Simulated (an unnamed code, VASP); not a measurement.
# Al9Ga4P11O48 (Al_P2): VASP beside the unnamed code, part 3 of 3

Wanted: the spread between two codes on one cell, functional and k mesh. Of the first pair: The structure shown is the start of the unnamed-code relaxation below; VASP solves that cell, so the two are compared at the walk's first step.

VASP 6.6.1 and the unnamed code.

So far. Step 3 (VASP: single point, PBEsol, start cell, pair 1): The run ends at a pressure of 5.65 GPa, with forces up to 15 eV/Å. Step 6 (VASP: single point, PBEsol, relaxed atoms in a fixed …): The run ends at a pressure of 1.56 GPa, with forces up to 0.11 eV/Å.

## 8. The unnamed code: single point, PBEsol, pair 3

Level of this step: the unnamed code beside VASP: Kohn-Sham DFT, plane waves, PBEsol (unnamed code).

With cell and atoms fixed, the geometry can't cause a difference; cores, projectors, grids and the points listed under the comparison can.

The cell is taken from a series of runs on this material, whose earlier steps may have relaxed, scaled, displaced or heated it; both programs get it as it stands.

The input, input.yaml:

```yaml
crystal:
  checkpoint: "../q0_M2.relax.run"
  host: checkpoint
basis:
  ecutwfc: 420
  xc_grid: 2
hamiltonian:
  xc: pbesol
kpoints:
  mp_grid: { grid: [2, 2, 2], shift: [0.5, 0.5, 0.5] }
magnetization:
  spin_polarized: true
  initial_magnetization: 2
  spin_locking: { lock_magnetization: hard }
scf:
  occupations: { method: fermi_dirac, width: 0.01 }
  max_iter: 80
output:
  forces: true
  eigenvalues: true
  charged_corrections:
    epsilon: [2.54, 2.5, 2.55]
    static_epsilon: [5.26, 4.93, 5.05]
    defect_position: [0.734331, 0.265669, 0.0]
  eigenstates: { localisation: true }
  populations: true
  efg: {}
  band_densities: [{ bands: [v1, v1] }, { bands: [c1, c1] }]
  write_density: true
  write_potential: true
  volumetric_format: npy
checkpoint:
  read: "../q0_M2.relax.run"
  write: "../q0_M2.point.run"
  compress: false
  write_wavefunctions: false
  write_every: 100000
```

Command:

```
dft run input.yaml --threads 4 --pin off --max-ram 7536MiB --backend cpu --events-out ev --progress --plain --runs-dir out
```

Numbers of over 12 decimals in the logs are rounded to 6 here.

The log of the run:

```text
crystal.checkpoint: the structure is that of <dir>, a `relax` run, at its step 8: its result, under pbesol at a charge of 0 e; 72 atoms read, 0 with a starting moment; crystal.structure_sha256 for this input is
[...]
Crystal: 72 atoms, lattice volume = 942.028 Å³
Basis set: ecut = 420 eV, 18429 PW (Γ), exchange–correlation on 144×144×150 points (8 copies of the dense FFT grid, shifted against one another)
Bands: 284, of which v1, the nominal top of the filled ones, is band 211 counted from 1 (210 counted from 0)
Symmetry: 1 space group operations
[...]
4      P      2.7896    -0.0002
     5      P      2.7893    -0.0009
     6      O      6.7118     0.0072
     7      O      6.7810     0.0036
[...]
68      O      6.7118     0.0004
    69      O      6.7811     0.0035
    70      O      6.7741     0.0192
    71      O      6.7115     0.0033
  spilling = 0.012679 (of n_electrons = 422.000000)
--- Band densities, each state counted as filled ---
  window                                       electrons  max residual (eV)  cut levels
  bands: [v1, v1]                    1.000000 + 1.000000             7.2e-6           0
  bands: [c1, c1]                    1.000000 + 1.000000             7.9e-5           0
```

Wall time 5.9 min (4 threads of Arm Neoverse N1, shared host); peak memory 5.3 GiB.

## 9. VASP: single point, PBEsol, pair 3

The same cell, functional, mesh and smearing now go to VASP, with its own data sets.

The input, INCAR:

```
SYSTEM = Al9Ga4P11O48
PREC = Accurate
ENCUT = 520
EDIFF = 1E-06
NELM = 200
ISMEAR = -1
SIGMA = 0.01
LREAL = Auto
ALGO = Normal
GGA = PS
NBANDS = 264
ISPIN = 2
MAGMOM = 0 -0 0 0 -0 -0 -0.01 -0 0 0 0 0 0 -0 -0 -0 -0 -0 -0 -0 -0 -0 -0 -0 0.01 0 0.02 0 0 0 0 0.02 0 0.02 0 0 0 0 0 0 0 0 0 0 0 0 0 0 0 0 0.36 0 0 0.37 0.31 0.02 0.01 0.31 0.01 0.01 0 0 0 0 0 0.02 0.02 0 0 0 0.01 0
LORBIT = 11
LWAVE = .FALSE.
LCHARG = .FALSE.
ISIF = 2
ISYM = 0
NUPDOWN = 2
LASPH = .TRUE.
GGA_COMPAT = .FALSE.
KPAR = 4
```

The input, POSCAR:

```
Al9Ga4P11O48
1.0
    8.5754128112     -4.9779479945     -0.0427180058
    8.5754128112      4.9779479945     -0.0427180058
   -0.0838676572      0.0000000000     11.0343038487
Al Ga P O
9 4 11 48
Direct
    0.2707080193      0.4946314109      0.1636061227
    0.0028365060      0.2275454142      0.8267825999
    0.2670781454      0.9986216364      0.1687526333
    0.0006047423      0.7327327470      0.8308773272
    0.7741285664      0.5115072943      0.1764749452
    0.4877176632      0.2260584294      0.8231967364
    0.7165202697      0.2830680350      0.9991624633
    0.7712260386      0.9968704692      0.1726947681
    0.5049413556      0.7284559293      0.8359052313
    0.2322943035      0.2640292393      0.4994824069
    0.2376960369      0.7621689143      0.4996400374
    0.7289986472      0.2705340772      0.4995971678
    0.7354946453      0.7672268760      0.5003948406
    0.2310134162      0.2616895494      0.9986879220
    0.2769062052      0.9964470567      0.6666215842
    0.4970756845      0.2303108672      0.3318938545
    0.2378987172      0.7615393343      0.9996862459
    0.2605281944      0.4994865194      0.6613064899
    0.5005270923      0.7389181584      0.3383022452
    0.7691550070      0.0036710645      0.6663477278
    0.9961323549      0.2301528124      0.3332844485
    0.7376679056      0.7683163712      0.0010290400
    0.7693724312      0.5021359805      0.6677693464
    0.0029647438      0.7233404593      0.3330335498
    0.1906857159      0.4563625251      0.5517884317
    0.4428437408      0.3469904345      0.2269024980
    0.3494294610      0.1948222488      0.8948870209
    0.0489635586      0.2825271634      0.4476389467
    0.1546885338      0.0569142294      0.7671942648
    0.2893107390      0.1454938889      0.1035392369
    0.2091735269      0.4174175258      0.0458205019
    0.4105060066      0.3554164027      0.7018750400
    0.3651904406      0.2005413801      0.3709777655
    0.0737607323      0.2898623558      0.9491737042
    0.1271517953      0.0763325855      0.2830462073
    0.3100348717      0.1254470329      0.6246606737
    0.2144135526      0.9449163178      0.5575616357
    0.4405621239      0.8564448463      0.2340283724
    0.3578113857      0.7039657911      0.8973874743
    0.0546283033      0.7862044966      0.4417739972
    0.1430779351      0.5593406821      0.7656285089
    0.2955841615      0.6413342295      0.1017395090
    0.2116674479      0.9169216774      0.0512967359
    0.4290411822      0.8629401294      0.7170224998
    0.3758483317      0.6975343328      0.3749921598
    0.0822576175      0.7882163183      0.9482945521
    0.1365138606      0.5712580867      0.2826319731
    0.3016888371      0.6242323841      0.6244410274
    0.7034704199      0.4546943866      0.5583587575
    0.9444427060      0.3558950191      0.2356036856
    0.8557878691      0.2029344759      0.8869153384
    0.5445633153      0.2964403476      0.4411406758
    0.6437192601      0.0558813674      0.7643405250
    0.7953884907      0.1435909488      0.1112909252
    0.6876485191      0.4524015668      0.0678050025
    0.9249214310      0.3668269601      0.7115047631
    0.8614682681      0.2031363858      0.3703170293
    0.5457071117      0.3135629008      0.9319975233
    0.6325064604      0.0747660671      0.2882849549
    0.7965906306      0.1378551003      0.6287094766
    0.7161348098      0.9508296778      0.5523611420
    0.9420267005      0.8454050581      0.2323331910
    0.8536481895      0.7105670183      0.8960392762
    0.5432439894      0.8088961568      0.4479498998
    0.6524874543      0.5561646615      0.7726516988
    0.8051130912      0.6500053948      0.1048423534
    0.7086755936      0.9258723652      0.0505241583
    0.9229255894      0.8724408693      0.7164539182
    0.8743339861      0.6899089607      0.3753855738
    0.5821839532      0.7892627817      0.9541339602
    0.6447596527      0.5891236121      0.2977813523
    0.7989727087      0.6341983332      0.6288563212
```

The input, KPOINTS:

```
Points of the shifted mesh
8
Reciprocal
 0.2500000000  0.2500000000  0.2500000000 1
 0.2500000000  0.2500000000  0.7500000000 1
 0.2500000000  0.7500000000  0.2500000000 1
 0.2500000000  0.7500000000  0.7500000000 1
 0.7500000000  0.2500000000  0.2500000000 1
 0.7500000000  0.2500000000  0.7500000000 1
 0.7500000000  0.7500000000  0.2500000000 1
 0.7500000000  0.7500000000  0.7500000000 1
```

Potentials, in the order of the species: Al, Ga_d, P and O (PBE family, release 64).

Command:

```
mpirun -np 8 vasp_std
```

The log of the run:

```text
[banner, memory and clock lines left out]
running    8 mpi-ranks, on    1 nodes
[...]
|                                                                             |
|           W    W    AA    RRRRR   N    N  II  N    N   GGGG   !!!           |
|           W    W   A  A   R    R  NN   N  II  NN   N  G    G  !!!           |
|           W    W  A    A  R    R  N N  N  II  N N  N  G       !!!           |
|           W WW W  AAAAAA  RRRRR   N  N N  II  N  N N  G  GGG   !            |
|           WW  WW  A    A  R   R   N   NN  II  N   NN  G    G                |
|           W    W  A    A  R    R  N    N  II  N    N   GGGG   !!!           |
|                                                                             |
|     For optimal performance we recommend to set                             |
|       NCORE = 2 up to number-of-cores-per-socket                            |
|     NCORE specifies how many cores store one orbital (NPAR=cpu/NCORE).      |
|     This setting can greatly improve the performance of VASP for DFT.       |
[...]
|     Unfortunately you need to use the default for GW and RPA                |
|     calculations (for HF NCORE is supported but not extensively tested      |
|     yet).                                                                   |
|                                                                             |

 [... a notice as in an earlier step ...]

 LDA part: xc-table for (Slater+PW92), standard interpolation
 POSCAR, INCAR and KPOINTS ok, starting setup
[...]
entering main loop
       N       E                     dE             d eps       ncg     rms          rms(c)
DAV:   1     0.534079496634E+04    0.53408E+04   -0.18386E+05  8448   0.173E+03
DAV:   2     0.253941370278E+03   -0.50869E+04   -0.48005E+04 10176   0.466E+02
DAV:   3    -0.541404896703E+03   -0.79535E+03   -0.77815E+03 10040   0.204E+02
DAV:   4    -0.602508373690E+03   -0.61103E+02   -0.60491E+02 12560   0.569E+01
[...]
DAV:  22    -0.539258482838E+03   -0.82168E-05   -0.18015E-05  9232   0.108E-02    0.138E-02
DAV:  23    -0.539258484538E+03   -0.17002E-05   -0.36258E-06  7768   0.471E-03    0.940E-03
DAV:  24    -0.539258485474E+03   -0.93535E-06   -0.15413E-06  6744   0.347E-03
   1 F= -.53925849E+03 E0= -.53925845E+03  d E =-.799140E-04  mag=     2.0000
```

From OUTCAR (step 9):

```text
  FREE ENERGIE OF THE ION-ELECTRON SYSTEM (eV)
  ---------------------------------------------------
  free  energy   TOTEN  =      -539.2584854737 eV

  energy  without entropy=     -539.2584055597  energy(sigma->0) =     -539.25844552

 magnetization (x)
# of ion       s       p       d       tot
------------------------------------------
    1       -0.000   0.000   0.000   0.000
    2       -0.001  -0.001   0.000  -0.002
    3       -0.000  -0.000   0.000  -0.000
    4       -0.000  -0.000   0.000  -0.000
    5       -0.001  -0.002   0.000  -0.004
    6       -0.001  -0.002   0.000  -0.004
    7       -0.005  -0.010   0.000  -0.015
    8       -0.001  -0.001   0.000  -0.002
    9       -0.000   0.000   0.000   0.000
   10       -0.000   0.000   0.000   0.000
   11        0.000   0.000   0.000   0.000
   12       -0.000   0.000   0.000   0.000
   13       -0.000   0.000   0.000   0.000
[...]
--------------------------------------------------
tot          0.014   1.608   0.001   1.623

[... 2 further parts left out ...]
[key lines of the parts left out:]
E-fermi :   0.9114
```

The run ends at a pressure of 0.43 GPa, with forces up to 0.069 eV/Å.

## 10. Comparison

Both answers:

```csv
quantity,unnamed code,VASP,difference
"total moment, fixed by the input (μB)",2.00,2.00,0.00
moment on O54 (μB),0.37,0.38,-0.01
moment on O51 (μB),0.36,0.38,-0.01
moment on O58 (μB),0.32,0.33,-0.01
moment on O55 (μB),0.31,0.32,-0.01
```

The largest component of a force difference here is 43 meV/Å.

## 11. Outcome

```
r.m.s. force difference (single point, PBEsol, start cell, pair 1)                    : 2.7 % of the r.m.s. force
r.m.s. force difference (single point, PBEsol, relaxed atoms in a fixed cell, pair 2) : 20 meV/Å
r.m.s. force difference (single point, PBEsol, pair 3)                                : 17 meV/Å
```

**Reading.** The r.m.s. force difference is 20 meV/Å (single point, PBEsol, relaxed atoms in a fixed cell, pair 2), beyond the 12 meV/Å picked in this series as the mark of a large difference. What causes the difference of the single point, PBEsol, relaxed atoms in a fixed cell, pair 2 pair stays open here. What causes the difference of the single point, PBEsol, pair 3 pair stays open here. How closely two codes agree says nothing of how well the functional describes the real material.

[Lines on the potential files, build, host, timing and source positions are cut from VASP's logs without a mark.]

[Logs are printed without paths, hosts, clocks, repeated set-up lines and the standing remarks that a program may print on its own settings, such as how far it seeks lower states.]

[Hosts, paths, dates, database ids (printed as entryN), source tags and the programs' standing remarks are cut or masked in the printed files.]

[VASP runs that did not converge can be left out without a line of their own.]
